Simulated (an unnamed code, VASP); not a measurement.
# TiRh in two plane-wave programs, part 2 of 2

Wanted: the spread between two codes on one cell, functional and k mesh. The cell is taken from a series of runs on this material, whose earlier steps may have relaxed, scaled, displaced or heated it; both programs get it as it stands.

VASP 6.6.1 and the unnamed code.

So far: Starting point; VASP: relaxation of cell and atoms, PBEsol.

## 3. The unnamed code: relaxation of cell and atoms, PBEsol

Level of this step: the unnamed code beside VASP: Kohn-Sham DFT, plane waves, PBEsol (unnamed code).

The unnamed code runs on its PAW soft_1 files.

The same cell, functional, mesh and smearing now go to the unnamed code, which takes its cutoff from its data sets.

File input.yaml:

```yaml
crystal:
  lattice:
    - [3.115202, 0.0, 0.0]
    - [0.0, 3.115202, 0.0]
    - [0.0, 0.0, 3.115202]
  atoms:
    - { symbol: Ti, position: [0.5, 0.5, 0.5] }
    - { symbol: Rh, position: [0.0, 0.0, 0.0] }
kpoints:
  mp_grid: { grid: [10, 10, 10] }
hamiltonian:
  xc: pbesol
  pseudopotentials: { kind: paw, paw: { folder: soft_1 }, xc_functional: pbe }
scf:
  occupations: { method: gaussian, width: 0.1 }
output:
  forces: true
  stress: true
  eigenvalues: true
relax:
  adjacent_minimum: "off"
  f_tol: 0.005
  max_steps: 80
  cell: { stress_tol: 0.05 }
```

Started as:

```bash
dft run input.yaml --threads 4 --pin off --max-ram 12288MiB --backend cpu --events-out ev --progress --plain --runs-dir out
```

Numbers of over 12 decimals in the logs are rounded to 6 here.

Output:

```text
Engine: dft, x86_64-unknown-linux-gnu
Pseudopotentials: kind: paw
Pseudopotential: Ti, paw, valence charge 12, recommended cutoff 420 eV (normal), soft_1/Ti.paw
Pseudopotential: Rh, paw, valence charge 17, recommended cutoff 420 eV (normal), soft_1/Rh.paw
Functional definition: PBEsol
  exchange = pbesol_x
  correlation = pbesol_c
Crystal: 2 atoms, lattice volume = 30.231 Å³
Basis set: ecut = 420 eV, 619 PW (Γ), exchange–correlation on 48×48×48 points (8 copies of the dense FFT grid, shifted against one another)
Bands: 19, of which v1, the nominal top of the filled ones, is band 15 counted from 1 (14 counted from 0)
Symmetry: 48 space group operations
Space group: Pm-3m (ITA 221), of the structure as read, at distance tolerance 3.1e-5 Å
k-points: 56 of 1000
Non-local potential: Ti, projectors of the file, l = 0: 3, l = 1: 2, l = 2: 3, l = 3: 1
Non-local potential: Rh, projectors of the file, l = 0: 3, l = 1: 2, l = 2: 2, l = 3: 1
PAW form: soft (Blöchl's): semilocal exchange-correlation on the pseudo side does not see the compensation charge
PAW frozen core: Ti, regenerated for the run's functional, and the local potential with it (the file was generated under x = pbe(κ = 0.804, μ = 0.219515), c = pbe(β = 0.066725))
PAW frozen core: Rh, regenerated for the run's functional, and the local potential with it (the file was generated under x = pbe(κ = 0.804, μ = 0.219515), c = pbe(β = 0.066725))
PAW one-centre angular grid: Ti, 590 points (default); XC on 64 Gauss nodes
PAW one-centre angular grid: Rh, 590 points (default); XC on 64 Gauss nodes
Initial density: superposition of atomic densities (chi_scale 0.1, normalization cell, long waves kept (reshape's long-wave potential 0.00 eV rms))
Initial wavefunctions: pseudopotential atomic-orbital guess
Functional: x = pbesol(κ = 0.804, μ = 0.123457), c = pbesol(β = 0.046)
SCF iter   1: F=—  HF=-8819.718448 eV  |F-HF|=—  |Δ(HF+E_count)|=         —  Δρ=3.70e-1  dr2=6.87e1  ethr=3.10e-3  ⟨swp⟩=4.4  Hψ=4029  notcnv=0
preconditioner: auto → none  [metal: Δε(μ)=0.022 eV  Ē_g=4.185 eV  σ=0.100 eV  W_gap=0.12  n_scr=6 (ndim 8)  ℏωp=24.4 eV  f_vac=0.000  D(μ)=2.69/eV (n_scr^D=26)  sad-step TF]
SCF iter   2: F=—  HF=-8816.852018 eV  |F-HF|=—  |Δ(HF+E_count)|=    2.87e0  Δρ=2.80e-1  dr2=4.04e1  ethr=3.10e-3  ⟨swp⟩=2.0  Hψ=2433  notcnv=0  defer=25
SCF iter   3: F=—  HF=-8814.221020 eV  |F-HF|=—  |Δ(HF+E_count)|=    2.63e0  Δρ=4.79e-2  dr2=8.06e-1  ethr=3.10e-3  ⟨swp⟩=3.1  Hψ=2133  notcnv=0  defer=23
SCF iter   4: F=—  HF=-8814.124755 eV  |F-HF|=—  |Δ(HF+E_count)|=   9.63e-2  Δρ=1.51e-2  dr2=3.97e-2  ethr=2.78e-3  ⟨swp⟩=2.2  Hψ=1805  notcnv=0  defer=8
SCF iter   5: F=—  HF=-8814.120534 eV  |F-HF|=—  |Δ(HF+E_count)|=   4.22e-3  Δρ=8.44e-3  dr2=2.19e-2  ethr=1.37e-4  ⟨swp⟩=2.2  Hψ=2022  notcnv=0  defer=8
SCF iter   6: F=—  HF=-8814.117816 eV  |F-HF|=—  |Δ(HF+E_count)|=   2.72e-3  Δρ=1.25e-3  dr2=7.51e-4  ethr=7.56e-5  ⟨swp⟩=2.1  Hψ=1360  notcnv=0  defer=8
SCF iter   7: F=—  HF=-8814.117740 eV  |F-HF|=—  |Δ(HF+E_count)|=   7.58e-5  Δρ=2.44e-4  dr2=2.55e-5  ethr=2.59e-6  ⟨swp⟩=1.5  Hψ=1107  notcnv=0  defer=8
SCF iter   8: F=—  HF=-8814.117744 eV  |F-HF|=—  |Δ(HF+E_count)|=   4.01e-6  Δρ=5.72e-5  dr2=5.01e-7  ethr=8.80e-8  ⟨swp⟩=1.7  Hψ=1161  notcnv=0  defer=8
SCF iter   9: F=-8814.117744 eV  HF=-8814.117744 eV  |F-HF|=6.02e-9  |Δ(HF+E_count)|=   9.65e-8  Δρ=5.10e-6  dr2=7.66e-9  ethr=3.45e-10  ⟨swp⟩=4.8  Hψ=3547  notcnv=0
SCF 1 converged in 9 iterations: F = -8814.117744 eV  dr2 = 7.66e-9
  greatest PAW one-centre occupation: 0.999 electrons in one spin orbital (limit 2), on the Rh atom at site 1 (counted from 0), in its partial waves of l = 0
relax step   1: F+E_penalty+E_count = -8814.11774437 eV  Δ(F+E_penalty+E_count) = +0.000e0 eV  max|allowed force component| = 5.982e-30 eV/Å  Δτ_max = 0.0000 Å  P = -8.098 GPa  Ω = 30.231 Å³  (9 SCF iters, dr2 threshold 1.00e-7 eV, accepted)
[...]
relax step   2: F+E_penalty+E_count = -8814.12169100 eV  Δ(F+E_penalty+E_count) = -3.947e-3 eV  max|allowed force component| = 3.155e-30 eV/Å  Δτ_max = 0.0000 Å  P = +8.957 GPa  Ω = 27.829 Å³  energy of the carried Pulay correction = +9.321e-4 eV  (6 SCF iters, dr2 threshold 2.00e-7 eV, accepted)
[...]
relax step   3: F+E_penalty+E_count = -8814.15150782 eV  Δ(F+E_penalty+E_count) = -2.982e-2 eV  max|allowed force component| = 3.616e-30 eV/Å  Δτ_max = 0.0000 Å  P = -0.591 GPa  Ω = 29.041 Å³  energy of the carried Pulay correction = +4.524e-4 eV  (6 SCF iters, dr2 threshold 2.00e-7 eV, accepted)
[...]
relax step   4: F+E_penalty+E_count = -8814.15169407 eV  Δ(F+E_penalty+E_count) = -1.862e-4 eV  max|allowed force component| = 7.231e-30 eV/Å  Δτ_max = 0.0000 Å  P = -0.007 GPa  Ω = 28.958 Å³  energy of the carried Pulay correction = +4.844e-4 eV  (6 SCF iters, dr2 threshold 2.00e-7 eV, accepted)
[...]
relax step   5: F+E_penalty+E_count = -8814.15114903 eV  Δ(F+E_penalty+E_count) = +5.450e-4 eV  max|allowed force component| = 1.124e-29 eV/Å  Δτ_max = 0.0000 Å  P = +0.008 GPa  Ω = 28.958 Å³  stress off target by 8.29e-3 GPa  SCF on the basis re-selected at this cell (its energy is not comparable with the rows above)  (6 SCF iters)
basis re-selected at this cell: Δ(F+E_penalty+E_count) = +5.450e-4 eV, ΔP = +0.015 GPa vs the last step (what re-selecting the basis moved, of the pressure what is left beyond the Pulay correction that the steps carried, after the strain that the cell walked since its last selection, with what the two solves' SCF thresholds leave and, on support functions, any second-order correction that the steps lacked; it is no m [...]
SCF converged after 6 iterations
Free energy (F): -8814.151149 eV
Harris-Foulkes:  -8814.151149 eV  (|F-HF|=1.82e-12)
Internal energy: -8814.138978 eV  (E = F + TS)
E sigma→0 (E₀):  -8814.145064 eV
Entropy (-TS):   -0.012171 eV (-6.085 meV/atom)
Fermi energy:    19.147705 eV
--- Per-component energies (eV) ---
  E_band       = -243.755384
  E_kinetic    = 820.533016
  E_local      = -2386.013692  (includes V_loc(G=0)·N_el)
  E_nonlocal   = 361.814569
  E_hartree    = 911.747104
  E_xc         = -317.348586
  E_vxc        = -399.600661  (∫ρ·V_xc dr)
  E_paw        = -4557.741210  (= ΣΔE_a)
  E_vpaw       = -463.982749  (= ΣTr[D̂ρ^β])
  E_aug_tail   = -0.000074  (compensation charges beyond the density's cutoff)
  E_ewald      = -3647.545689
  E_core_change = 0.415585  (= ΣΔE_core)
  E_smearing   = -0.012171  (= −TS)
  E_closure    = 0.000000  (closes the sum)
  Σ components = -8814.151149   (vs F -8814.151149, Δ=0.00e0)
--- Forces (eV/Å), atoms counted from 1 ---
  atom   1  Ti     0.00000000    -0.00000000    -0.00000000
  atom   2  Rh     0.00000000    -0.00000000    -0.00000000
  max |Σ_I F_I| component: 2.59e-29 eV/Å
--- Stress (GPa, compression-positive) ---
        0.008295       0.000000      -0.000000
        0.000000       0.008295      -0.000000
       -0.000000      -0.000000       0.008295
  P = ⅓ Tr σ = 0.0083 GPa (0.083 kbar)
--- Band table (eV; the first three rows and the last of 56) ---
  k-point 0: bands = [... 11 lower, 16.6693, 16.6693, 16.6693, 19.9331, 19.9331, 21.7084, 21.7084, 21.7084]
  k-point 1: bands = [... 11 lower, 16.6360, 16.6360, 16.7238, 19.7719, 19.9912, 21.3922, 21.3922, 21.6214]
  k-point 2: bands = [... 11 lower, 16.5535, 16.5535, 16.8754, 19.3300, 20.1282, 20.7110, 20.7110, 21.3854]
  k-point 55: bands = [... 11 lower, 17.2022, 17.2022, 17.2022, 18.3369, 18.3369, 21.6523, 21.6523, 27.5333]
--- Relaxed structure (4 steps of the walk, 4 accepted, 1 SCFs on fresh bases) ---
  F+E_penalty+E_count = -8814.15114903 eV   max|allowed force component| = 1.124e-29 eV/Å   (the final SCF, on the basis selected at the relaxed cell)
  cell:  # Å, volume = 28.9584 Å³
    - [3.070846, 0, 0]
    - [0, 3.070846, 0.0]
    - [0, 0.0, 3.070846]
  atoms:
    - { symbol: Ti, position: [0.5, 0.5, 0.5] }
    - { symbol: Rh, position: [0, 0, 0] }
```

Wall time 2.3 s (4 threads of Intel Xeon Platinum 8581C at 2.10GHz (Emerald Rapids), shared host); peak memory 0.41 GiB.

The column dr2 measures how far the density is from self-consistency, as an energy; F and HF (Harris–Foulkes) agree once it is small.

## 4. Differences

Known differences besides the potentials themselves: the data sets hold 29 valence electrons in the unnamed code (on its PAW soft_1 files) and 27 in VASP; the cutoff is 420 eV in the unnamed code and 600 eV in VASP; the unnamed code makes its cores anew for this functional, VASP keeps those of its PBE data sets; the unnamed code adds a Pulay correction to the stress that steers its cell, VASP none. Total energies have different zeros and are not compared.

The two programs side by side:

```
                                         quantity  unnamed  VASP  difference
                                      volume (Å³)   28.96  28.95     +0.04 %
edge a after relaxation, in the typed setting (Å)   3.071  3.070     +0.01 %
```

## 5. What came out

* difference in volume (relaxation of cell and atoms, PBEsol): 0.044 %

The difference in volume is 0.044 % (relaxation of cell and atoms, PBEsol), within the 1.2 % picked in this series as the mark of a large difference, as far as the stopping tolerances let one tell. The data sets hold unlike numbers of valence electrons (29 in the unnamed code and 27 in VASP), so part of the differences may come from the potentials. How closely two codes agree says nothing of how well the functional describes the real material.

[Lines on the potential files, build, host, timing and source positions are cut from VASP's logs without a mark.]

[Logs are printed without paths, hosts, clocks, repeated set-up lines and the standing remarks that a program may print on its own settings, such as how far it seeks lower states.]

[Hosts, paths, dates, database ids (printed as entryN), source tags and the programs' standing remarks are cut or masked in the printed files.]

[VASP runs that did not converge can be left out without a line of their own.]
